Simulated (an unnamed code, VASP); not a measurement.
## Cross-check of AlGa8N9 (Al0.1Ga0.9N, wurtzite) between VASP and the unnamed code

Aim: how closely do two programs agree when they are given the same cell, functional and k mesh? The cell is invented: As first built, before any earlier steps moved the atoms or strained the cell (in the runner's words): 3x3x2 conventional cells of the GaN type (72 atoms: 36 N, 4 Al, 32 Ga); Ga/Al share their sites, the best of 600 random draws by like-pair counts in two shells; start lattice by linear mixing of the end members' cells; atoms moved at random by 0.02 A. It may not be a known or stable phase. Of the first pair: The structure shown is the start of the unnamed-code relaxation below; VASP solves that cell, so the two are compared at the walk's first step.

Main program and level: unnamed code; plane waves, with VASP 6.6.1 beside it; LDA.

## (1) The structure

The cell holds 72 atoms: 36 N, 4 Al and 32 Ga. Its edges and angles: a = 9.520 Å, b = 9.520 Å, c = 10.295 Å, α = 90.0°, β = 90.0°, γ = 120.0°. It derives from GaN (GaN type, space group 186), repeated 3×3×2. As first built, before any earlier steps moved the atoms or strained the cell (in the runner's words): 3x3x2 conventional cells of the GaN type (72 atoms: 36 N, 4 Al, 32 Ga); Ga/Al share their sites, the best of 600 random draws by like-pair counts in two shells; start lattice by linear mixing of the end members' cells; atoms moved at random by 0.02 A.

As a file:

```cif
data_structure
_symmetry_space_group_name_H-M 'P 1'
_symmetry_Int_Tables_number 1
_cell_length_a 9.5199
_cell_length_b 9.5199
_cell_length_c 10.2950
_cell_angle_alpha 90.000
_cell_angle_beta 90.000
_cell_angle_gamma 120.000
_cell_volume 808.02
loop_
_atom_site_label
_atom_site_type_symbol
_atom_site_fract_x
_atom_site_fract_y
_atom_site_fract_z
_atom_site_occupancy
N1 N 0.11116 0.22185 0.18825 1
N2 N 0.22176 0.10956 0.43729 1
N3 N 0.11231 0.22366 0.68412 1
N4 N 0.22074 0.11085 0.93618 1
N5 N 0.11317 0.55618 0.18492 1
N6 N 0.22283 0.44170 0.43768 1
N7 N 0.11206 0.55687 0.68635 1
N8 N 0.22121 0.44504 0.93585 1
N9 N 0.11013 0.89011 0.18342 1
N10 N 0.22317 0.77516 0.43914 1
N11 N 0.10975 0.88755 0.68432 1
N12 N 0.22165 0.77346 0.93552 1
N13 N 0.43995 0.21638 0.18866 1
N14 N 0.55791 0.11158 0.43618 1
N15 N 0.44787 0.22238 0.68776 1
N16 N 0.55531 0.10975 0.93757 1
N17 N 0.44038 0.55563 0.18513 1
N18 N 0.55782 0.44452 0.43834 1
N19 N 0.44404 0.55742 0.68743 1
N20 N 0.55554 0.44534 0.93585 1
N21 N 0.44657 0.88577 0.18752 1
N22 N 0.55853 0.78112 0.43508 1
N23 N 0.44018 0.88736 0.68938 1
N24 N 0.55470 0.77788 0.93689 1
N25 N 0.77724 0.22121 0.18887 1
N26 N 0.88978 0.11624 0.43532 1
N27 N 0.77776 0.22254 0.68693 1
N28 N 0.88921 0.11489 0.93525 1
N29 N 0.77296 0.55862 0.18672 1
N30 N 0.89192 0.44722 0.43979 1
N31 N 0.77516 0.55221 0.68737 1
N32 N 0.89268 0.44797 0.93342 1
N33 N 0.78157 0.89343 0.19162 1
N34 N 0.89256 0.77643 0.43549 1
N35 N 0.77821 0.88971 0.68683 1
N36 N 0.88864 0.77918 0.93731 1
Al37 Al 0.22450 0.44818 0.75117 1
Al38 Al 0.44509 0.89432 0.50055 1
Al39 Al 0.55748 0.77653 0.74758 1
Al40 Al 0.89030 0.77593 0.74943 1
Ga41 Ga 0.11097 0.22391 0.00082 1
Ga42 Ga 0.21983 0.10888 0.24834 1
Ga43 Ga 0.11758 0.22417 0.49873 1
Ga44 Ga 0.22209 0.11062 0.74981 1
Ga45 Ga 0.11157 0.55490 0.99732 1
Ga46 Ga 0.22484 0.44923 0.25194 1
Ga47 Ga 0.11334 0.55632 0.50029 1
Ga48 Ga 0.11218 0.89087 0.00090 1
Ga49 Ga 0.22130 0.77692 0.24954 1
Ga50 Ga 0.11156 0.89013 0.49833 1
Ga51 Ga 0.22617 0.78110 0.75038 1
Ga52 Ga 0.44741 0.21997 0.99555 1
Ga53 Ga 0.55398 0.11080 0.24683 1
Ga54 Ga 0.44569 0.21942 0.49519 1
Ga55 Ga 0.55774 0.10850 0.74986 1
Ga56 Ga 0.44334 0.55154 0.99940 1
Ga57 Ga 0.55060 0.44385 0.25014 1
Ga58 Ga 0.44312 0.55562 0.49759 1
Ga59 Ga 0.55252 0.44528 0.75095 1
Ga60 Ga 0.44337 0.88654 0.99809 1
Ga61 Ga 0.55558 0.77767 0.24801 1
Ga62 Ga 0.77480 0.22306 0.00252 1
Ga63 Ga 0.89147 0.11057 0.24796 1
Ga64 Ga 0.77452 0.21679 0.49950 1
Ga65 Ga 0.88575 0.10907 0.74749 1
Ga66 Ga 0.77731 0.55072 0.99967 1
Ga67 Ga 0.88524 0.44211 0.25079 1
Ga68 Ga 0.77682 0.55361 0.50134 1
Ga69 Ga 0.88827 0.44469 0.74994 1
Ga70 Ga 0.77644 0.88872 0.99956 1
Ga71 Ga 0.88797 0.77593 0.25191 1
Ga72 Ga 0.77856 0.88781 0.50173 1
```

## (2) the unnamed code: relaxation, LDA

The unnamed code runs on its default PAW (the set named soft_2) files.

The two programs are compared at the cell with which this relaxation starts, whose forces are those of its first step.

input.yaml

```yaml
crystal:
  lattice:
    - [9.5199, 0.0, 0.0]
    - [-4.75995, 8.24448, 0.0]
    - [0.0, 0.0, 10.295]
  atoms:
    - { symbol: "N", position: [0.11117, 0.22185, 0.18825] }
    - { symbol: "N", position: [0.22176, 0.10957, 0.43729] }
    - { symbol: "N", position: [0.11231, 0.22367, 0.68412] }
    - { symbol: "N", position: [0.22074, 0.11085, 0.93618] }
    - { symbol: "N", position: [0.11317, 0.55618, 0.18492] }
    - { symbol: "N", position: [0.22283, 0.4417, 0.43768] }
    - { symbol: "N", position: [0.11206, 0.55687, 0.68635] }
    - { symbol: "N", position: [0.22121, 0.44504, 0.93585] }
    - { symbol: "N", position: [0.11013, 0.89011, 0.18342] }
    - { symbol: "N", position: [0.22317, 0.77516, 0.43914] }
    - { symbol: "N", position: [0.10975, 0.88755, 0.68432] }
    - { symbol: "N", position: [0.22164, 0.77346, 0.93552] }
    - { symbol: "N", position: [0.43995, 0.21638, 0.18866] }
    - { symbol: "N", position: [0.55791, 0.11158, 0.43618] }
    - { symbol: "N", position: [0.44787, 0.22238, 0.68776] }
    - { symbol: "N", position: [0.55531, 0.10975, 0.93757] }
    - { symbol: "N", position: [0.44038, 0.55563, 0.18513] }
    - { symbol: "N", position: [0.55782, 0.44451, 0.43834] }
    - { symbol: "N", position: [0.44404, 0.55742, 0.68743] }
    - { symbol: "N", position: [0.55554, 0.44534, 0.93585] }
    - { symbol: "N", position: [0.44657, 0.88577, 0.18752] }
    - { symbol: "N", position: [0.55853, 0.78112, 0.43508] }
    - { symbol: "N", position: [0.44018, 0.88736, 0.68938] }
    - { symbol: "N", position: [0.5547, 0.77788, 0.93689] }
    - { symbol: "N", position: [0.77724, 0.22122, 0.18887] }
    - { symbol: "N", position: [0.88977, 0.11623, 0.43532] }
    - { symbol: "N", position: [0.77776, 0.22254, 0.68693] }
    - { symbol: "N", position: [0.88921, 0.11489, 0.93525] }
    - { symbol: "N", position: [0.77296, 0.55862, 0.18672] }
    - { symbol: "N", position: [0.89192, 0.44722, 0.43979] }
    - { symbol: "N", position: [0.77515, 0.55221, 0.68737] }
    - { symbol: "N", position: [0.89268, 0.44797, 0.93342] }
    - { symbol: "N", position: [0.78158, 0.89344, 0.19162] }
    - { symbol: "N", position: [0.89256, 0.77644, 0.43549] }
    - { symbol: "N", position: [0.77821, 0.88971, 0.68683] }
    - { symbol: "N", position: [0.88863, 0.77917, 0.93731] }
    - { symbol: Al, position: [0.2245, 0.44818, 0.75117] }
    - { symbol: Al, position: [0.44509, 0.89432, 0.50055] }
    - { symbol: Al, position: [0.55748, 0.77653, 0.74758] }
    - { symbol: Al, position: [0.8903, 0.77593, 0.74943] }
    - { symbol: Ga, position: [0.11097, 0.22391, 0.00082] }
    - { symbol: Ga, position: [0.21983, 0.10888, 0.24834] }
    - { symbol: Ga, position: [0.11758, 0.22417, 0.49873] }
    - { symbol: Ga, position: [0.22209, 0.11062, 0.74981] }
    - { symbol: Ga, position: [0.11157, 0.55491, 0.99732] }
    - { symbol: Ga, position: [0.22484, 0.44923, 0.25194] }
    - { symbol: Ga, position: [0.11334, 0.55632, 0.50029] }
    - { symbol: Ga, position: [0.11218, 0.89088, 0.0009] }
    - { symbol: Ga, position: [0.2213, 0.77692, 0.24954] }
    - { symbol: Ga, position: [0.11155, 0.89013, 0.49833] }
    - { symbol: Ga, position: [0.22617, 0.7811, 0.75038] }
    - { symbol: Ga, position: [0.44741, 0.21996, 0.99555] }
    - { symbol: Ga, position: [0.55398, 0.1108, 0.24683] }
    - { symbol: Ga, position: [0.44569, 0.21942, 0.49519] }
    - { symbol: Ga, position: [0.55774, 0.1085, 0.74986] }
    - { symbol: Ga, position: [0.44334, 0.55155, 0.9994] }
    - { symbol: Ga, position: [0.5506, 0.44385, 0.25014] }
    - { symbol: Ga, position: [0.44312, 0.55562, 0.49759] }
    - { symbol: Ga, position: [0.55252, 0.44528, 0.75095] }
    - { symbol: Ga, position: [0.44337, 0.88655, 0.99809] }
    - { symbol: Ga, position: [0.55558, 0.77767, 0.24801] }
    - { symbol: Ga, position: [0.7748, 0.22306, 0.00252] }
    - { symbol: Ga, position: [0.89147, 0.11057, 0.24796] }
    - { symbol: Ga, position: [0.77453, 0.21679, 0.4995] }
    - { symbol: Ga, position: [0.88575, 0.10907, 0.74749] }
    - { symbol: Ga, position: [0.77731, 0.55072, 0.99967] }
    - { symbol: Ga, position: [0.88524, 0.44211, 0.25079] }
    - { symbol: Ga, position: [0.77682, 0.55361, 0.50134] }
    - { symbol: Ga, position: [0.88828, 0.44469, 0.74994] }
    - { symbol: Ga, position: [0.77644, 0.88872, 0.99956] }
    - { symbol: Ga, position: [0.88797, 0.77592, 0.25191] }
    - { symbol: Ga, position: [0.77856, 0.88781, 0.50173] }
kpoints:
  mp_grid: { grid: [2, 2, 2] }
hamiltonian:
  xc: lda
scf:
  occupations: { method: fixed }
output:
  forces: true
  stress: true
relax:
  f_tol: 0.02
  max_steps: 45
  cell: { stress_tol: 0.1 }
```

Run with:

```sh
$ dft run input.yaml --threads 8 --pin off --max-ram 15360MiB --backend cpu --events-out ev --progress --plain --runs-dir out
```

Numbers of over 12 decimals in the logs are rounded to 6 here.

The program printed:

```text
The last accepted step is kept in <dir> (removed where the run ends without a failure and the disk answers)
Engine: dft, x86_64-unknown-linux-gnu
Pseudopotentials: kind: paw
Pseudopotential: N, paw, valence charge 5, recommended cutoff 420 eV (normal), N.paw
Pseudopotential: Al, paw, valence charge 3, recommended cutoff 420 eV (normal), Al.paw
Pseudopotential: Ga, paw, valence charge 13, recommended cutoff 420 eV (normal), Ga.paw
Functional definition: SPW92
  exchange = slater_x
  correlation = pw_c
Crystal: 72 atoms, lattice volume = 808.020 Å³
Basis set: ecut = 420 eV, 15863 PW (Γ)
Bands: 376, of which v1, the nominal top of the filled ones, is band 304 counted from 1 (303 counted from 0)
Symmetry: 1 space group operations
Space group: P1 (ITA 1), of the structure as read, at distance tolerance 9.3e-5 Å
k-points: 8
Non-local potential: N, projectors of the file, l = 0: 2, l = 1: 2, l = 2: 1
Non-local potential: Al, projectors of the file, l = 0: 2, l = 1: 2, l = 2: 1
Non-local potential: Ga, projectors of the file, l = 0: 2, l = 1: 2, l = 2: 3, l = 3: 1
PAW form: soft (Blöchl's): semilocal exchange-correlation on the pseudo side does not see the compensation charge
PAW frozen core: N, regenerated for the run's functional, and the local potential with it (the file was generated under x = pbe(κ = 0.804, μ = 0.219515), c = pbe(β = 0.066725))
PAW frozen core: Al, regenerated for the run's functional, and the local potential with it (the file was generated under x = pbe(κ = 0.804, μ = 0.219515), c = pbe(β = 0.066725))
PAW frozen core: Ga, regenerated for the run's functional, and the local potential with it (the file was generated under x = pbe(κ = 0.804, μ = 0.219515), c = pbe(β = 0.066725))
PAW one-centre angular grid: N, 110 points (default); XC on 64 Gauss nodes
PAW one-centre angular grid: Al, 110 points (default); XC on 64 Gauss nodes
PAW one-centre angular grid: Ga, 590 points (default); XC on 64 Gauss nodes
Initial density: superposition of atomic densities (neutral atoms: chi_scale 0, normalization atom), corrected by the library's trained network
Initial wavefunctions: pseudopotential atomic-orbital guess
Functional: x = slater, c = lda
SCF iter   1: F=—  HF=-134185.290069 eV  |F-HF|=—  |Δ(HF+E_count)|=         —  Δρ=1.30e-2  dr2=1.32e0  ethr=1.77e-3  ⟨swp⟩=5.0  Hψ=8681  notcnv=0  defer=552
preconditioner: auto → Resta (q_TF=auto, 2.602 Å⁻¹)  ε∞=4.9  [insulator: Δε(μ)=2.062 eV  Ē_g=16.395 eV  n_scr=236 (ndim 8)  ℏωp=32.2 eV  f_vac=0.003  ε∞_Penn≈4.9]
SCF iter   2: F=—  HF=-134184.915113 eV  |F-HF|=—  |Δ(HF+E_count)|=   3.75e-1  Δρ=3.55e-3  dr2=6.01e-2  ethr=2.17e-4  ⟨swp⟩=2.0  Hψ=4051  notcnv=0  defer=560
SCF iter   3: F=—  HF=-134184.898137 eV  |F-HF|=—  |Δ(HF+E_count)|=   1.70e-2  Δρ=1.58e-3  dr2=1.10e-2  ethr=9.89e-6  ⟨swp⟩=2.0  Hψ=3349  notcnv=0  defer=560
SCF iter   4: F=—  HF=-134184.894334 eV  |F-HF|=—  |Δ(HF+E_count)|=   3.80e-3  Δρ=2.00e-4  dr2=2.94e-4  ethr=1.81e-6  ⟨swp⟩=2.0  Hψ=3350  notcnv=0  defer=560
SCF iter   5: F=—  HF=-134184.894311 eV  |F-HF|=—  |Δ(HF+E_count)|=   2.36e-5  Δρ=9.11e-5  dr2=6.10e-5  ethr=4.83e-8  ⟨swp⟩=2.0  Hψ=4902  notcnv=0  defer=546
SCF iter   6: F=—  HF=-134184.895004 eV  |F-HF|=—  |Δ(HF+E_count)|=   6.93e-4  Δρ=3.45e-5  dr2=9.52e-6  ethr=1.00e-8  ⟨swp⟩=2.2  Hψ=3643  notcnv=0  defer=540
SCF iter   7: F=—  HF=-134184.895003 eV  |F-HF|=—  |Δ(HF+E_count)|=   8.07e-7  Δρ=1.17e-5  dr2=1.08e-6  ethr=1.57e-9  ⟨swp⟩=2.0  Hψ=4881  notcnv=0  defer=540
SCF iter   8: F=-134184.895003 eV  HF=-134184.895003 eV  |F-HF|=1.10e-8  |Δ(HF+E_count)|=   4.43e-7  Δρ=2.23e-6  dr2=3.95e-8  ethr=1.64e-11  ⟨swp⟩=2.0  Hψ=10371  notcnv=0
SCF 1 converged in 8 iterations: F = -134184.895003 eV  dr2 = 3.95e-8
  greatest PAW one-centre occupation: 0.996 electrons in one spin orbital (limit 2), on the Ga atom at site 50 (counted from 0), in its partial waves of l = 2
relax step   1: F+E_penalty+E_count = -134184.89500271 eV  Δ(F+E_penalty+E_count) = +0.000e0 eV  max|allowed force component| = 1.672e0 eV/Å  Δτ_max = 0.0000 Å  P = -4.195 GPa  Ω = 808.020 Å³  (8 SCF iters, dr2 threshold 1.00e-7 eV, accepted)
Crystal: 72 atoms, lattice volume = 796.815 Å³
Basis set: ecut = 420 eV, 15527 PW (Γ)
Initial density: handed on by an earlier stage of this run
Initial wavefunctions: those handed on with the density
iter 1 solved again at ethr=3.25e-5 eV; its pass at ethr=3.10e-3 eV (dr2=1.97e-1 eV) is discarded
SCF iter   1: F=—  HF=-134186.030417 eV  |F-HF|=—  |Δ(HF+E_count)|=         —  Δρ=5.91e-3  dr2=2.00e-1  ethr=3.25e-5  ⟨swp⟩=2.0  Hψ=10082  notcnv=0  defer=560
preconditioner: auto → Resta (q_TF=auto, 2.608 Å⁻¹)  ε∞=4.9  [insulator: Δε(μ)=2.295 eV  Ē_g=16.521 eV  n_scr=236 (ndim 8)  ℏωp=32.4 eV  f_vac=0.002  ε∞_Penn≈4.9]
[...]
atom  32  N     -0.00007971     0.00005680    -0.00034505
  atom  33  N     -0.00004188    -0.00013877    -0.00010222
  atom  34  N      0.00013965     0.00003439     0.00017322
  atom  35  N     -0.00006530    -0.00093028     0.00000250
  atom  36  N      0.00004784     0.00019229    -0.00099479
  atom  37  Al    -0.00024722     0.00010324     0.00111892
  atom  38  Al    -0.00062243     0.00055256    -0.00001979
  atom  39  Al     0.00035736    -0.00039521     0.00069263
  atom  40  Al     0.00023371    -0.00023741     0.00090009
  atom  41  Ga     0.00006425     0.00024168     0.00052108
  atom  42  Ga     0.00007223     0.00022366    -0.00015258
  atom  43  Ga     0.00007008     0.00004954     0.00008966
  atom  44  Ga    -0.00020318     0.00017586     0.00049553
  atom  45  Ga    -0.00028377    -0.00040190     0.00047661
  atom  46  Ga    -0.00009103    -0.00002632    -0.00036828
  atom  47  Ga    -0.00006674     0.00000002     0.00005503
  atom  48  Ga    -0.00020518     0.00004122     0.00034459
  atom  49  Ga    -0.00004610     0.00013616    -0.00002456
  atom  50  Ga    -0.00000961     0.00007029    -0.00018741
  atom  51  Ga    -0.00023214    -0.00010134     0.00060427
  atom  52  Ga     0.00015310     0.00011731     0.00032306
  atom  53  Ga    -0.00023834     0.00004373    -0.00028292
  atom  54  Ga     0.00004550    -0.00011333    -0.00033912
  atom  55  Ga    -0.00005095    -0.00002276     0.00043879
[...]
atom  65  Ga     0.00010536     0.00010164     0.00061759
  atom  66  Ga     0.00011774    -0.00028720     0.00035828
  atom  67  Ga     0.00003063    -0.00028173    -0.00006951
  atom  68  Ga    -0.00007212    -0.00009743     0.00013133
  atom  69  Ga    -0.00025830     0.00028801     0.00077102
  atom  70  Ga     0.00011519    -0.00030802     0.00017416
  atom  71  Ga     0.00009131    -0.00022764    -0.00036870
  atom  72  Ga    -0.00006954    -0.00009359     0.00000558
  max |Σ_I F_I| component: 9.21e-5 eV/Å
--- Stress (GPa, compression-positive) ---
       -0.000298      -0.000018       0.000232
       -0.000018       0.000230      -0.000038
        0.000232      -0.000038       0.001406
  P = ⅓ Tr σ = 0.0004 GPa (0.004 kbar)
--- Relaxed structure (5 steps of the walk, 5 accepted, 2 SCFs on fresh bases) ---
  F+E_penalty+E_count = -134186.26802068 eV   max|allowed force component| = 1.207e-3 eV/Å   (the final SCF, on the basis selected at the relaxed cell)
  cell:  # Å, volume = 789.0006 Å³
    - [9.432927, 0.000525314, 0.000292944]
    - [-4.716008, 8.168690, -6.98869701160276e-5]
    - [0.000316795, 9.563277308579893e-5, 10.239164]
  atoms:
    - { symbol: N, position: [0.111268, 0.222373, 0.186850] }
    - { symbol: N, position: [0.221944, 0.110803, 0.437777] }
    - { symbol: N, position: [0.113443, 0.226698, 0.688916] }
    - { symbol: N, position: [0.222392, 0.110941, 0.937495] }
    - { symbol: N, position: [0.111540, 0.555699, 0.187060] }
    - { symbol: N, position: [0.222580, 0.444411, 0.437244] }
    - { symbol: N, position: [0.113454, 0.553006, 0.688636] }
    - { symbol: N, position: [0.222303, 0.444334, 0.932688] }
    - { symbol: N, position: [0.111047, 0.888368, 0.187172] }
    - { symbol: N, position: [0.226933, 0.780002, 0.439505] }
    - { symbol: N, position: [0.106670, 0.886369, 0.688940] }
    - { symbol: N, position: [0.222668, 0.777862, 0.936517] }
    - { symbol: N, position: [0.444716, 0.222067, 0.187986] }
    - { symbol: N, position: [0.553111, 0.106022, 0.439066] }
    - { symbol: N, position: [0.444650, 0.222294, 0.687463] }
    - { symbol: N, position: [0.555479, 0.110700, 0.936796] }
    - { symbol: N, position: [0.444607, 0.556017, 0.186283] }
    - { symbol: N, position: [0.555496, 0.444845, 0.438154] }
    - { symbol: N, position: [0.442075, 0.557776, 0.690216] }
    - { symbol: N, position: [0.555585, 0.444278, 0.937428] }
    - { symbol: N, position: [0.444615, 0.888475, 0.186678] }
    - { symbol: N, position: [0.553454, 0.779868, 0.439102] }
    - { symbol: N, position: [0.446893, 0.886410, 0.684017] }
    - { symbol: N, position: [0.555485, 0.777909, 0.931750] }
[...]
- { symbol: N, position: [0.777936, 0.555740, 0.186947] }
    - { symbol: N, position: [0.889149, 0.444605, 0.437850] }
    - { symbol: N, position: [0.780148, 0.559970, 0.688968] }
    - { symbol: N, position: [0.888981, 0.444274, 0.937496] }
    - { symbol: N, position: [0.777276, 0.888247, 0.186341] }
    - { symbol: N, position: [0.888858, 0.777936, 0.437498] }
    - { symbol: N, position: [0.775513, 0.884032, 0.690352] }
    - { symbol: N, position: [0.889082, 0.777751, 0.932779] }
    - { symbol: Al, position: [0.222995, 0.444880, 0.748373] }
    - { symbol: Al, position: [0.444694, 0.888596, 0.499380] }
    - { symbol: Al, position: [0.555323, 0.777502, 0.747207] }
    - { symbol: Al, position: [0.888448, 0.777810, 0.748511] }
    - { symbol: Ga, position: [0.111611, 0.222991, -0.00189783] }
    - { symbol: Ga, position: [0.221992, 0.110848, 0.248987] }
    - { symbol: Ga, position: [0.111349, 0.222416, 0.499951] }
    - { symbol: Ga, position: [0.221665, 0.110866, 0.749018] }
    - { symbol: Ga, position: [0.111838, 0.555311, 0.998051] }
    - { symbol: Ga, position: [0.222598, 0.444501, 0.248877] }
    - { symbol: Ga, position: [0.111952, 0.555921, 0.499797] }
    - { symbol: Ga, position: [0.110512, 0.888153, -0.00184772] }
    - { symbol: Ga, position: [0.222701, 0.777802, 0.249827] }
    - { symbol: Ga, position: [0.111403, 0.888494, 0.499858] }
    - { symbol: Ga, position: [0.223205, 0.777482, 0.747821] }
    - { symbol: Ga, position: [0.444678, 0.221990, 0.999131] }
    - { symbol: Ga, position: [0.555302, 0.110290, 0.249897] }
    - { symbol: Ga, position: [0.444586, 0.221514, 0.498976] }
    - { symbol: Ga, position: [0.555198, 0.109484, 0.748165] }
    - { symbol: Ga, position: [0.444227, 0.556273, 0.997087] }
    - { symbol: Ga, position: [0.555641, 0.444856, 0.248970] }
    - { symbol: Ga, position: [0.444304, 0.556340, 0.500672] }
    - { symbol: Ga, position: [0.555614, 0.445667, 0.748918] }
    - { symbol: Ga, position: [0.444957, 0.888256, 0.998080] }
    - { symbol: Ga, position: [0.555553, 0.777687, 0.249811] }
    - { symbol: Ga, position: [0.777600, 0.221936, -0.00092274] }
    - { symbol: Ga, position: [0.888946, 0.110518, 0.248930] }
    - { symbol: Ga, position: [0.777133, 0.221451, 0.498937] }
    - { symbol: Ga, position: [0.889004, 0.110198, 0.748850] }
    - { symbol: Ga, position: [0.778298, 0.556330, 0.998171] }
    - { symbol: Ga, position: [0.889134, 0.444648, 0.248947] }
    - { symbol: Ga, position: [0.778022, 0.555827, 0.500063] }
    - { symbol: Ga, position: [0.889635, 0.444992, 0.748949] }
    - { symbol: Ga, position: [0.777033, 0.887731, 0.997138] }
    - { symbol: Ga, position: [0.888783, 0.777771, 0.248990] }
    - { symbol: Ga, position: [0.776943, 0.888217, 0.500691] }
```

Elapsed: 2.3 min, on 8 threads of AMD EPYC 7B13 (Zen 3), shared host; peak memory 10 GiB.

In the SCF lines HF is the Harris–Foulkes energy and dr2 the Hartree energy of the density residual, in eV; the loop may stop once dr2 is under the threshold and the program's other checks hold. Hψ counts applications of the Hamiltonian.

(Continued in part 2 of 2.)

[Lines on the potential files, build, host, timing and source positions are cut from VASP's logs without a mark.]

[Logs are printed without paths, hosts, clocks, repeated set-up lines and the standing remarks that a program may print on its own settings, such as how far it seeks lower states.]

[Hosts, paths, dates, database ids (printed as entryN), source tags and the programs' standing remarks are cut or masked in the printed files.]

[VASP runs that did not converge can be left out without a line of their own.]
